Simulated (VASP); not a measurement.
# Mn3Al (Fm-3m) in VASP: single point with PBEsol

Aim: the single point of Mn3Al with PBEsol.

Everything below comes from runs of VASP 6.6.1. Logs are shortened: lines on timing, memory, paths and dates and some standing lists are left out, and cuts for length are marked.

## 1. The cell of the first run

It takes space group Fm-3m (No. 225, cubic). Conventional cell: a = 5.683 Å, b = 5.683 Å, c = 5.683 Å, α = 90.00°, β = 90.00°, γ = 90.00°. Within 3.2 Å of Mn (site symmetry -43m) lie 10 Mn at 2.46 to 2.84 Å and 4 Al at 2.46 Å. Mn (site symmetry m-3m) has 8 Mn at 2.46 Å and 6 Al at 2.84 Å within 3.2 Å. Al (site symmetry m-3m) has 14 Mn at 2.46 to 2.84 Å within 3.2 Å.

## 2. Single point, PBEsol, collinear spin, antiferromagnetic start

Contents of POSCAR:

```
Mn3Al
1.0
    0.0000000000      2.8417074355      2.8417074355
    2.8417074355      0.0000000000      2.8417074355
    2.8417074355      2.8417074355      0.0000000000
Mn Al
3 1
Direct
    0.7500000000      0.7500000000      0.7500000000
    0.2500000000      0.2500000000      0.2500000000
    0.0000000000      0.0000000000      0.0000000000
    0.5000000000      0.5000000000      0.5000000000
```

Contents of INCAR.step1:

```
ALGO     = Normal         # electronic algorithm
EDIFF    = 1E-6           # SCF threshold, eV
ENCUT    = 520            # plane-wave cutoff, eV
GGA      = PS             # functional
ISIF     = 2              # what is computed and relaxed
ISMEAR   = 0              # smearing method
ISPIN    = 2              # spin polarisation
LASPH    = True           # aspherical terms in the spheres
LCHARG   = True           # write CHGCAR
LMAXMIX  = 4              # l up to which the mixer works
LREAL    = False          # projectors in reciprocal space
LWAVE    = False          # write WAVECAR
MAGMOM   = -1.18 -1.18 2.4 0 # initial moments
NBANDS   = 33             # bands
NELM     = 150            # most SCF steps
PREC     = Accurate       # precision mode
SIGMA    = 0.1            # smearing width, eV
```

Contents of KPOINTS.step1:

```
k-points
0
Gamma
  12 12 12
```

Contents of INCAR.step2:

```
ALGO     = Normal         # electronic algorithm
EDIFF    = 1E-6           # SCF threshold, eV
ENCUT    = 520            # plane-wave cutoff, eV
GGA      = PS             # functional
ICHARG   = 11             # starting density
ISIF     = 2              # what is computed and relaxed
ISMEAR   = -5             # smearing method
ISPIN    = 2              # spin polarisation
LASPH    = True           # aspherical terms in the spheres
LCHARG   = False          # write CHGCAR
LMAXMIX  = 4              # l up to which the mixer works
LORBIT   = 10             # projections on sites
LREAL    = False          # projectors in reciprocal space
LWAVE    = False          # write WAVECAR
MAGMOM   = -1.18 -1.18 2.4 0 # initial moments
NEDOS    = 1001           # points of the DOS
NELM     = 150            # most SCF steps
PREC     = Accurate       # precision mode
SIGMA    = 0.1            # smearing width, eV
```

Contents of KPOINTS.step2:

```
k-points
0
Gamma
  18 18 18
```

Potentials or basis: VASP PAW PBE potentials, release 64 (Mn_pv, Al).

On the command line:

```sh
$ cat potpaw_PBE.64/Mn_pv/POTCAR potpaw_PBE.64/Al/POTCAR > POTCAR
$ cp INCAR.step1 INCAR
$ cp KPOINTS.step1 KPOINTS
$ mpirun -np 1 vasp_std > vasp.out
$ cp INCAR.step2 INCAR
$ cp KPOINTS.step2 KPOINTS
$ mpirun -np 1 vasp_std > vasp.out
```

OUTCAR:

```text
EDIFF = 1E-6
   ENCUT = 520
   GGA = PS
   ICHARG = 11
   ISIF = 2
   ISMEAR = -5
   ISPIN = 2
   LASPH = True
   LORBIT = 10
   LREAL = False
   NELM = 150
   PREC = Accurate

 ion  position               nearest neighbor table
   1  0.750  0.750  0.750-   4 2.46   4 2.46   4 2.46   3 2.46   4 2.46   3 2.46   3 2.46   3 2.46
                             2 2.84   2 2.84   2 2.84   2 2.84   2 2.84   2 2.84
   2  0.250  0.250  0.250-   3 2.46   3 2.46   3 2.46   3 2.46   4 2.46   4 2.46   4 2.46   4 2.46
                             1 2.84   1 2.84   1 2.84   1 2.84   1 2.84   1 2.84
   3  0.000  0.000  0.000-   1 2.46   1 2.46   1 2.46   1 2.46   2 2.46   2 2.46   2 2.46   2 2.46
                             4 2.84   4 2.84   4 2.84   4 2.84   4 2.84   4 2.84
   4  0.500  0.500  0.500-   2 2.46   2 2.46   2 2.46   1 2.46   2 2.46   1 2.46   1 2.46   1 2.46
                             3 2.84   3 2.84   3 2.84   3 2.84   3 2.84   3 2.84

  LATTYP: Found a face centered cubic cell.
 ALAT       =     5.6834148710

  Lattice vectors:

 A1 = (   0.0000000000,   2.8417074355,   2.8417074355)
 A2 = (   2.8417074355,   0.0000000000,   2.8417074355)
 A3 = (   2.8417074355,   2.8417074355,   0.0000000000)

Analysis of symmetry for initial positions (statically):
=====================================================================
 Subroutine PRICEL returns:
 Original cell was already a primitive cell.

 Routine SETGRP: Setting up the symmetry group for a
 face centered cubic supercell.

 Subroutine GETGRP returns: Found 48 space group operations
 (whereof 48 operations were pure point group operations)
 out of a pool of 48 trial point group operations.

The static configuration has the point symmetry O_h .

Analysis of symmetry for dynamics (positions and initial velocities):
=====================================================================
 Subroutine PRICEL returns:
 Original cell was already a primitive cell.

 Routine SETGRP: Setting up the symmetry group for a
 face centered cubic supercell.

 Subroutine GETGRP returns: Found 48 space group operations
 (whereof 48 operations were pure point group operations)
 out of a pool of 48 trial point group operations.

The dynamic configuration has the point symmetry O_h .

Analysis of structural, dynamic, and magnetic symmetry:
=====================================================================
 Subroutine PRICEL returns:
 Original cell was already a primitive cell.

 Routine SETGRP: Setting up the symmetry group for a
 face centered cubic supercell.

 Subroutine GETGRP returns: Found 48 space group operations
 (whereof 48 operations were pure point group operations)
 out of a pool of 48 trial point group operations.

The overall configuration has the point symmetry O_h .

[... 137 lines left out ...]
  energy-cutoff  :      520.00
  volume of cell :       45.90
 maximum number of plane-waves:      1261
 NGX is ok and might be reduce to    30

 number of electron      42.0000006 magnetization      -1.1638841

 Free energy of the ion-electron system (eV)
  ---------------------------------------------------
  ext. energy  EPLUGINS =         0.00000000
  ---------------------------------------------------
  free energy    TOTEN  =       -33.42461199 eV

  energy without entropy =      -33.42461199  energy(sigma->0) =      -33.42461199

 E-fermi :  10.0438     XC(G=0): -13.2430

 val. band max:       10.0509083485   @ k =  -0.2222   0.2778   0.0556
 cond. band min:      10.0331017264   @ k =   0.3333   0.2778   0.0556
 fundamental gap:     -0.0178066221
 Fermi energy:        10.0437965642

 spin component 1

 k-point     1 :       0.0000    0.0000    0.0000
  band No.  band energies     occupation
      1     -38.3600      1.00000
      2     -38.3600      1.00000
      3     -38.3600      1.00000
      4     -37.3219      1.00000
      5     -37.3219      1.00000
      6     -37.3219      1.00000
[... 661 lines left out ...]
     24      11.1465      0.00000
     25      11.2309      0.00000

 [... further k-points ...]

 spin component 2

 k-point     1 :       0.0000    0.0000    0.0000
  band No.  band energies     occupation
      1     -38.2090      1.00000
      2     -38.2090      1.00000
      3     -38.2090      1.00000
      4     -38.0399      1.00000
      5     -38.0399      1.00000
      6     -38.0399      1.00000
[... 661 lines left out ...]
     24      10.7313      0.00000
     25      10.8244      0.00000

 [... further k-points ...]

------------------------ aborting loop because EDIFF is reached ----------------------------------------

  FORCE on cell =-STRESS in cart. coord.  units (eV):
  Direction    XX          YY          ZZ          XY          YZ          ZX
  --------------------------------------------------------------------------------------
  -------------------------------------------------------------------------------------
  Total       -2.5594080     -2.5594080     -2.5594080     -0.0000000      0.0000000      0.0000000
  in kB      -89.3474196    -89.3474196    -89.3474196     -0.0000000      0.0000000      0.0000000
  external PRESSURE =     -89.3474196 kB  Pullay stress =       0.0000000 kB

 VOLUME and BASIS-vectors are now :
 -----------------------------------------------------------------------------
  energy-cutoff  :      520.00
  volume of cell :       45.90
      direct lattice vectors                 reciprocal lattice vectors
     0.000000000  2.841707436  2.841707436    -0.175950555  0.175950555  0.175950555
     2.841707436  0.000000000  2.841707436     0.175950555 -0.175950555  0.175950555
     2.841707436  2.841707436  0.000000000     0.175950555  0.175950555 -0.175950555

 POSITION                                       TOTAL-FORCE (eV/Angst)
 -----------------------------------------------------------------------------------
      4.26256      4.26256      4.26256        -0.000000     -0.000000     -0.000000
      1.42085      1.42085      1.42085         0.000000      0.000000      0.000000
      0.00000      0.00000      0.00000         0.000000     -0.000000      0.000000
      2.84171      2.84171      2.84171         0.000000     -0.000000      0.000000
 -----------------------------------------------------------------------------------
    total drift:                                0.000000     -0.000000      0.000000

  FREE ENERGIE OF THE ION-ELECTRON SYSTEM (eV)
  ---------------------------------------------------
  free  energy   TOTEN  =       -33.4246119886 eV

  energy  without entropy=      -33.4246119886  energy(sigma->0) =      -33.42461199

 total charge

# of ion       s       p       d       tot
------------------------------------------
    1        0.369   6.367   5.206  11.942
    2        0.369   6.367   5.206  11.942
    3        0.405   6.394   5.053  11.853
    4        0.418   0.458   0.000   0.875
--------------------------------------------------
tot          1.560  19.587  15.465  36.611

 magnetization (x)

# of ion       s       p       d       tot
------------------------------------------
    1       -0.003  -0.005  -0.678  -0.686
    2       -0.003  -0.005  -0.678  -0.686
    3        0.010   0.012   0.223   0.245
    4        0.003   0.005   0.000   0.007
--------------------------------------------------
tot          0.007   0.007  -1.133  -1.120
```

Run time: 19 min. Hardware: 1 thread of Intel Xeon 8259CL, shared host; peak memory 0.42 GiB.

What came out:

```
Net moment                                            : -1.16 μB per cell
Site moments                                          : Mn -0.69, +0.24 (each value once); Al +0.01 μB
Valence electrons inside the program's atomic spheres : Mn 11.94, 11.85 (each value once); Al 0.88
```

Levels at points of the mesh, in eV from the Fermi level:
Spin up:
```tsv
k point	band 19	band 20	band 21	band 22	band 23	band 24
(0.00, 0.00, 0.00)	0.50	0.50	0.74	0.74	0.74	1.24
(0.50, 0.00, 0.00)	-0.52	-0.52	-0.45	0.50	0.50	0.78
(0.50, 0.50, 0.00)	-1.24	-0.17	-0.17	0.39	0.40	0.69
```
Spin down:
```tsv
k point	band 19	band 20	band 21	band 22	band 23	band 24	band 25
(0.00, 0.00, 0.00)	0.05	0.05	0.05	0.36	0.36	0.74	0.74
(0.50, 0.00, 0.00)	-1.12	-1.12	-1.04	0.28	0.28	0.54	0.54
(0.50, 0.50, 0.00)	-1.18	-0.57	-0.57	-0.10	0.28	0.37	0.72
```

Caveat: the PAW data sets were made with another functional, which shifts forces and pressure a little.
